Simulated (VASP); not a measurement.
# Zn3Ag4 in VASP: a series of runs, part 2 of 2

VASP 6.6.1. Earlier steps stand in the parts before.

## (4) Work function, PBE

Input file INCAR:

```
SYSTEM = Zn3Ag4
PREC = Accurate
ENCUT = 520
EDIFF = 1E-7
ISMEAR = -1
SIGMA = 0.05
LREAL = .FALSE.
LASPH = .TRUE.
NELM = 80
ALGO = Normal
ISIF = 2
LWAVE = .FALSE.
LCHARG = .FALSE.
LDIPOL = .TRUE.
IDIPOL = 3
DIPOL = 0.5 0.5 0.500
GGA = PE
EFIELD = 0.1
LVHAR = .TRUE.
LVACPOTAV = .TRUE.
```

Input file KPOINTS:

```
Automatic mesh
0
G
  11 11 1
  0 0 0
```

Input file POSCAR:

```
Zn3Ag4
1.0
    2.8722559075      0.0000000000      0.0000000000
    1.4357104461      2.4876875835      0.0000000000
    0.0000000000      0.0000000000     28.2526549104
Ag Zn
4 3
Direct
    0.3377031647      0.3377031647      0.2654617778
    0.3435403454      0.3435403454      0.4218205926
    0.3493775260      0.3493775260      0.5781794074
    0.3552147067      0.3552147067      0.7345382222
    0.6739752025      0.6739752025      0.3436408506
    0.6798123832      0.6798123832      0.4999996654
    0.6856495639      0.6856495639      0.6563584802
```

Potentials or basis: VASP PAW PBE potentials, release 64 (Ag, Zn).

On the command line:

```bash
$ cat potpaw_PBE.64/Ag/POTCAR potpaw_PBE.64/Zn/POTCAR > POTCAR
$ mpirun -np 1 vasp_std > vasp.out
```

OUTCAR:

```text
SYSTEM = Zn3Ag4
   PREC = Accurate
   ENCUT = 520
   EDIFF = 1E-7
   ISMEAR = -1
   LREAL = .FALSE.
   LASPH = .TRUE.
   NELM = 80
   ISIF = 2
   GGA = PE

 ion  position               nearest neighbor table
   1  0.338  0.338  0.265-   5 2.76   5 2.76   5 2.77
   2  0.344  0.344  0.422-   5 2.75   6 2.76   6 2.76   5 2.77   5 2.77   6 2.77
   3  0.349  0.349  0.578-   6 2.75   7 2.76   7 2.76   6 2.77   6 2.77   7 2.77
   4  0.355  0.355  0.735-   7 2.75   7 2.77   7 2.77
   5  0.674  0.674  0.344-   2 2.75   1 2.76   1 2.76   2 2.77   2 2.77   1 2.77
   6  0.680  0.680  0.500-   3 2.75   2 2.76   2 2.76   3 2.77   3 2.77   2 2.77
   7  0.686  0.686  0.656-   4 2.75   3 2.76   3 2.76   4 2.77   4 2.77   3 2.77

  LATTYP: Found a base centered orthorhombic cell.
 ALAT       =     2.8726733848
 B/A-ratio  =     1.7317151809
 C/A-ratio  =     9.8349694260

  Lattice vectors:

 A1 = (  -1.4357104461,  -2.4876875835,   0.0000000000)
 A2 = (   2.8722559075,   0.0000000000,   0.0000000000)
 A3 = (   0.0000000000,   0.0000000000,  28.2526549104)

Analysis of symmetry for initial positions (statically):
=====================================================================
 Subroutine PRICEL returns:
 Original cell was already a primitive cell.

 Routine SETGRP: Setting up the symmetry group for a
 base centered orthorhombic supercell.

 Subroutine GETGRP returns: Found  2 space group operations
 (whereof  2 operations were pure point group operations)
 out of a pool of  8 trial point group operations.

The static configuration has the point symmetry C_1h.

Analysis of symmetry for dynamics (positions and initial velocities):
=====================================================================
 An external electric field (EFIELD) may reduce the allowed symmetry operations
 Subroutine PRICEL returns:
 Original cell was already a primitive cell.

 Routine SETGRP: Setting up the symmetry group for a
 base centered orthorhombic supercell.

 Subroutine GETGRP returns: Found  2 space group operations
 (whereof  2 operations were pure point group operations)
[... 140 lines left out ...]
   IVDW    =     0    specifies the selected vdW correction
   LEPSILON=     F    determine dielectric tensor
   LRPA    =     F    only Hartree local field effects (RPA)
 non-spin polarized calculation
  energy-cutoff  :      520.00
  volume of cell :      201.87
 maximum number of plane-waves:      5505
 NGX is ok and might be reduce to    24
   NGX = 11   NGY = 11   NGZ =105

 number of electron      79.9999999 magnetization

 dipolmoment           0.000000      0.000000      0.065513 electrons x Angstroem

 Free energy of the ion-electron system (eV)
  ---------------------------------------------------
  ext. energy  EPLUGINS =         0.00000000
  ---------------------------------------------------
  free energy    TOTEN  =       -13.65458886 eV

  energy without entropy =      -13.61687528  energy(sigma->0) =      -13.63573207

 E-fermi :   1.6442     XC(G=0):  -7.2874

 val. band max:        1.6001426320   @ k =  -0.4545   0.4545   0.0000
 cond. band min:       1.6537486604   @ k =  -0.2727   0.1818   0.0000
 fundamental gap:      0.0536060283
 Fermi energy:         1.6441946377

 k-point     1 :       0.0000    0.0000    0.0000
  band No.  band energies     occupation
      1      -7.6906      2.00000
      2      -7.3071      2.00000
      3      -6.8033      2.00000
      4      -6.2543      2.00000
      5      -6.1951      2.00000
      6      -5.8912      2.00000
[... 1213 lines left out ...]
     47       7.9043      0.00000
     48       8.0123      0.00000

 [... further k-points ...]

------------------------ aborting loop because EDIFF is reached ----------------------------------------

  FORCE on cell =-STRESS in cart. coord.  units (eV):
  Direction    XX          YY          ZZ          XY          YZ          ZX
  --------------------------------------------------------------------------------------
  -------------------------------------------------------------------------------------
  Total        1.5699214      1.5714490      2.2310805     -0.0013235     -0.0636502     -0.1102239
  in kB       12.4597764     12.4719009     17.7071060     -0.0105041     -0.5051633     -0.8747985
  external PRESSURE =      14.2129278 kB  Pullay stress =       0.0000000 kB

 VOLUME and BASIS-vectors are now :
 -----------------------------------------------------------------------------
  energy-cutoff  :      520.00
  volume of cell :      201.87
      direct lattice vectors                 reciprocal lattice vectors
     2.872255908  0.000000000  0.000000000     0.348158393 -0.200931437  0.000000000
     1.435710446  2.487687584  0.000000000     0.000000000  0.401979737  0.000000000
     0.000000000  0.000000000 28.252654910     0.000000000  0.000000000  0.035394904

 POSITION                                       TOTAL-FORCE (eV/Angst)
 -----------------------------------------------------------------------------------
      1.45481      0.84010      7.50000         0.006382      0.003685     -0.136412
      1.47996      0.85462     11.91755         0.002073      0.001197      0.022572
      1.50511      0.86914     16.33510        -0.002787     -0.001610     -0.024083
      1.53025      0.88366     20.75265        -0.006715     -0.003878      0.138651
      2.90346      1.67664      9.70877         0.001965      0.001135     -0.063530
      2.92861      1.69116     14.12632        -0.000048     -0.000028     -0.000094
      2.95376      1.70568     18.54387        -0.000870     -0.000503      0.062895
 -----------------------------------------------------------------------------------
    total drift:                                0.000278      0.000160      0.001154

  FREE ENERGIE OF THE ION-ELECTRON SYSTEM (eV)
  ---------------------------------------------------
  free  energy   TOTEN  =       -13.6545888606 eV

  energy  without entropy=      -13.6168752824  energy(sigma->0) =      -13.63573207

 vacuum level on the upper side and lower side of the slab         5.822         6.709
```

OSZICAR:

```text
N       E                     dE             d eps       ncg     rms          rms(c)
DAV:   1     0.670945116417E+03    0.67095E+03   -0.38216E+04  3456   0.186E+03
DAV:   2     0.457413238033E+02   -0.62520E+03   -0.58507E+03  3544   0.459E+02
DAV:   3    -0.138739548155E+02   -0.59615E+02   -0.58293E+02  3864   0.150E+02
[... 48 lines left out ...]
DAV:  52    -0.136545882984E+02    0.33702E-06   -0.12695E-07  2080   0.215E-03    0.841E-04
DAV:  53    -0.136545884847E+02   -0.18632E-06   -0.20649E-08  2120   0.117E-03    0.604E-04
DAV:  54    -0.136545886790E+02   -0.19437E-06   -0.21559E-08  2072   0.190E-03    0.202E-04
DAV:  55    -0.136545888281E+02   -0.14907E-06   -0.24994E-08  2064   0.190E-03    0.221E-04
DAV:  56    -0.136545888606E+02   -0.32473E-07   -0.20152E-08  2096   0.155E-03
   1 F= -.13654589E+02 E0= -.13635732E+02  d E =-.377136E-01
```

Wall time 9.3 min (1 thread of Intel Xeon 6975P-C (Granite Rapids), shared host); peak memory 0.51 GiB.

What came out:

- Free energy: -13.6546 eV
- Largest force: 0.139 eV/Å
- Band gap on the k mesh: none (metal or under the smearing width)
- Work function of the upper face: 4.18 eV
- Work function of the lower face: 5.06 eV

Forces on the atoms (eV/Å):
```
Ag   0.006  0.004 -0.136
Ag   0.002  0.001  0.023
Ag  -0.003 -0.002 -0.024
Ag  -0.007 -0.004  0.139
Zn   0.002  0.001 -0.064
Zn   0.000  0.000  0.000
Zn  -0.001 -0.001  0.063
```
